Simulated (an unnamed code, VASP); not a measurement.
# Na2S in two plane-wave programs, part 2 of 2

Wanted: the spread between two codes on one cell, functional and k mesh. The structure shown is the end of the unnamed-code relaxation below.

VASP 6.6.1 and the unnamed code.

So far: The structure; the unnamed code: relaxation, HSE06.

**3. VASP: single point, HSE06**

Level of this step: HSE06; plane waves and PAW (Na_pv, S) (VASP).

The same cell, functional, mesh and smearing now go to VASP, with its own data sets.

Lines of VASP's logs that name or quote its potential files are left out.

The run reads the wave functions of an earlier VASP run, which isn't shown here.

The input, INCAR:

```
SYSTEM = Na2S
PREC = Accurate
ENCUT = 400
EDIFF = 1E-06
NELM = 100
ISMEAR = 0
SIGMA = 0.02
LREAL = .FALSE.
ALGO = Normal
LHFCALC = .TRUE.
AEXX = 0.25
GGA = PE
HFSCREEN = 0.208
LASPH = .TRUE.
NBANDS = 16
PRECFOCK = Fast
LORBIT = 11
LWAVE = .FALSE.
LCHARG = .FALSE.
KPAR = 8
ISIF = 2
```

The input, POSCAR:

```
Na2S
1.0
    0.0000000000      3.2616945115      3.2616945115
    3.2616945115      0.0000000000      3.2616945115
    3.2616945115      3.2616945115      0.0000000000
Na S
2 1
Direct
    0.2500000000      0.2500000000      0.2500000000
    0.7500000000      0.7500000000      0.7500000000
    0.0000000000      0.0000000000      0.0000000000
```

The input, KPOINTS:

```
Automatic mesh
0
Gamma
4 4 4
0 0 0
```

Potentials, in the order of the species: Na_pv and S (PBE family, release 64).

On the command line:

```console
$ mpirun -np 8 vasp_std
```

Numbers of over 12 decimals in the logs are rounded to 6 here.

What it wrote:

```text
[banner, memory and clock lines left out]
running    8 mpi-ranks, on    1 nodes
 distrk:  each k-point on    1 cores,    8 groups
 distr:  one band on    1 cores,    1 groups

 POSCAR found type information on POSCAR NaS
 POSCAR found :  2 types and       3 ions
|                                                                             |
|           W    W    AA    RRRRR   N    N  II  N    N   GGGG   !!!           |
|           W    W   A  A   R    R  NN   N  II  NN   N  G    G  !!!           |
|           W    W  A    A  R    R  N N  N  II  N N  N  G       !!!           |
|           W WW W  AAAAAA  RRRRR   N  N N  II  N  N N  G  GGG   !            |
|           WW  WW  A    A  R   R   N   NN  II  N   NN  G    G                |
|           W    W  A    A  R    R  N    N  II  N    N   GGGG   !!!           |
|                                                                             |
|     For optimal performance we recommend to set                             |
|       NCORE = 2 up to number-of-cores-per-socket                            |
|     NCORE specifies how many cores store one orbital (NPAR=cpu/NCORE).      |
|     This setting can greatly improve the performance of VASP for DFT.       |
|     The default, NCORE=1 might be grossly inefficient on modern             |
|     multi-core architectures or massively parallel machines. Do your        |
|     Unfortunately you need to use the default for GW and RPA                |
|     calculations (for HF NCORE is supported but not extensively tested      |
|     yet).                                                                   |
|                                                                             |

 LDA part: xc-table for (Slater+PW92), standard interpolation
 found WAVECAR, reading the header
 POSCAR, INCAR and KPOINTS ok, starting setup
 FFT: planning ... GRIDC
 FFT: planning ... GRID_SOFT
 FFT: planning ... GRID
 reading WAVECAR
 the WAVECAR file was read successfully
 initial charge from wavefunction
 entering main loop
       N       E                     dE             d eps       ncg     rms          rms(c)
DAV:   1    -0.114996028830E+02   -0.11500E+02   -0.21921E-01   256   0.456E+00    0.945E-01
DAV:   2    -0.115013490946E+02   -0.17462E-02   -0.20286E-02   264   0.207E+00    0.758E-01
DAV:   3    -0.115007784588E+02    0.57064E-03   -0.15149E-03   328   0.601E-01    0.459E-01
DAV:   4    -0.115006788592E+02    0.99600E-04   -0.17489E-04   328   0.189E-01    0.260E-01
DAV:   5    -0.115006599720E+02    0.18887E-04   -0.30342E-05   296   0.664E-02    0.140E-01
DAV:   6    -0.115006576586E+02    0.23134E-05   -0.72650E-06   272   0.273E-02    0.725E-02
DAV:   7    -0.115006588371E+02   -0.11785E-05   -0.28115E-06   264   0.138E-02    0.362E-02
DAV:   8    -0.115006602732E+02   -0.14361E-05   -0.13531E-06   248   0.818E-03    0.173E-02
DAV:   9    -0.115006614047E+02   -0.11315E-05   -0.64534E-07   216   0.516E-03    0.855E-03
DAV:  10    -0.115006620953E+02   -0.69067E-06   -0.38068E-07   200   0.383E-03
   1 F= -.11500662E+02 E0= -.11500662E+02  d E =-.107448E-20
```

OUTCAR, selected parts (step 3):

```text
ion  position               nearest neighbor table
   1  0.250  0.250  0.250-
   2  0.750  0.750  0.750-
   3  0.000  0.000  0.000-

  LATTYP: Found a face centered cubic cell.
 ALAT       =     6.5233890230

 Subroutine GETGRP returns: Found 48 space group operations
 (whereof 48 operations were pure point group operations)

The static configuration has the point symmetry O_h .

 Found      8 irreducible k-points:

   k-points           NKPTS =      8   k-points in BZ     NKDIM =     64   number of bands    NBANDS=     16

   dimension x,y,z NGX =    30 NGY =   30 NGZ =   30
   dimension x,y,z NGXF=    60 NGYF=   60 NGZF=   60

   ENCUT  =  400.0 eV  29.40 Ry    5.42 a.u.   7.52  7.52  7.52*2*pi/ulx,y,z

   NELECT =      20.0000    total number of electrons

 k-points in reciprocal lattice and weights: Automatic mesh
   0.00000000  0.00000000  0.00000000       0.016
   0.25000000  0.00000000  0.00000000       0.125
   0.50000000  0.00000000  0.00000000       0.062
   0.25000000  0.25000000  0.00000000       0.094
   0.50000000  0.25000000  0.00000000       0.375
  -0.25000000  0.25000000  0.00000000       0.188
   0.50000000  0.50000000  0.00000000       0.047
  -0.25000000  0.50000000  0.25000000       0.094

  exchange ACFDT corr.  =         0.00000000  see jH, gK, PRB 81, 115126

 average (electrostatic) potential at core
       1 -41.5594       2 -41.5594       3 -85.0269

 E-fermi :  -0.3671

 k-point     1 :       0.0000    0.0000    0.0000
  band No.  band energies     occupation
    ...
      6     -24.9853      2.00000
      7     -11.6996      2.00000
      8      -0.4947      2.00000
      9      -0.4947      2.00000
     10      -0.4947      2.00000
     11       3.0015      0.00000
     12       8.4470      0.00000
     13       8.4470      0.00000
     14       8.4470      0.00000
     15      10.1116      0.00000
    ...

 k-point     2 :       0.2500    0.0000    0.0000
  band No.  band energies     occupation
    ...
      6     -24.9933      2.00000
      7     -11.5643      2.00000
      8      -1.5420      2.00000
      9      -0.5708      2.00000
     10      -0.5708      2.00000
     11       4.3979      0.00000
     12       7.7440      0.00000
     13       8.3333      0.00000
     14       8.3333      0.00000
     15       9.9015      0.00000
    ...

 k-point     3 :       0.5000    0.0000    0.0000
  band No.  band energies     occupation
    ...
      6     -25.0110      2.00000
      7     -11.4220      2.00000
      8      -2.2644      2.00000
      9      -0.6429      2.00000
     10      -0.6429      2.00000
     11       5.4248      0.00000
     12       7.0860      0.00000
     13       7.7822      0.00000
     14       7.7822      0.00000
     15      12.0900      0.00000
    ...

  Total       -0.0678533     -0.0678533     -0.0678533     -0.0000000     -0.0000000      0.0000000
  in kB       -1.5664698     -1.5664698     -1.5664698     -0.0000000     -0.0000000      0.0000000
  external PRESSURE =      -1.5664698 kB  Pullay stress =       0.0000000 kB

  energy-cutoff  :      400.00
  volume of cell :       69.40
      direct lattice vectors                 reciprocal lattice vectors
     0.000000000  3.261694512  3.261694512    -0.153294552  0.153294552  0.153294552
     3.261694512  0.000000000  3.261694512     0.153294552 -0.153294552  0.153294552
     3.261694512  3.261694512  0.000000000     0.153294552  0.153294552 -0.153294552

 POSITION                                       TOTAL-FORCE (eV/Angst)
 -----------------------------------------------------------------------------------
      1.63085      1.63085      1.63085         0.000000      0.000000      0.000000
      4.89254      4.89254      4.89254        -0.000000     -0.000000     -0.000000
      0.00000      0.00000      0.00000         0.000000      0.000000      0.000000
 -----------------------------------------------------------------------------------
    total drift:                               -0.000000     -0.000000     -0.000000

  FREE ENERGIE OF THE ION-ELECTRON SYSTEM (eV)
  ---------------------------------------------------
  free  energy   TOTEN  =       -11.5006620953 eV

  energy  without entropy=      -11.5006620953  energy(sigma->0) =      -11.50066210

 total charge
# of ion       s       p       d       tot
------------------------------------------
    1        0.063   5.994   0.000   6.057
    2        0.063   5.994   0.000   6.057
    3        1.302   2.452   0.000   3.755
--------------------------------------------------
tot          1.429  14.440   0.000  15.869

[... 3 further parts left out ...]
```

The k-mesh is coarse for exact exchange; levels may shift by about 0.1 eV on a finer one.

**4. Side by side**

Known differences besides the potentials themselves: exact exchange at q = 0 is treated differently, which shows on coarse meshes; VASP keeps PBE cores, the unnamed code makes them for the functional; the data sets hold 24 valence electrons in the unnamed code (on its default PAW (the set named soft_2) files) and 20 in VASP; the cutoff is 420 eV in the unnamed code and 400 eV in VASP; the unnamed code's pressure holds a Pulay correction, VASP's none; VASP takes a coarser grid for exact exchange (PRECFOCK = Fast). Total energies have different zeros and are not compared.

The two programs side by side:

| quantity | unnamed code | VASP | difference |
| --- | --- | --- | --- |
| pressure (GPa) | 0.00 | -0.16 | +0.16 |
| gap on the k mesh (eV) | 3.506 | 3.496 | +0.010 |

A gap on the mesh is an upper bound, since the band edges may lie between its points.

**5. Outcome**

- difference in gap on the k mesh (single point, HSE06): 0.0099 eV

**Reading.** The difference in gap on the k mesh is 0.0099 eV (single point, HSE06), within the 0.08 eV picked in this series as the mark of a large difference. The data sets hold unlike numbers of valence electrons (24 in the unnamed code and 20 in VASP), so part of the differences may come from the potentials. 1 further pair of this series is not shown here. How closely two codes agree says nothing of how well the functional describes the real material.

[Lines on the potential files, build, host, timing and source positions are cut from VASP's logs without a mark.]

[Logs are printed without paths, hosts, clocks, repeated set-up lines and the standing remarks that a program may print on its own settings, such as how far it seeks lower states.]

[Hosts, paths, dates, database ids (printed as entryN), source tags and the programs' standing remarks are cut or masked in the printed files.]

[VASP runs that did not converge can be left out without a line of their own.]
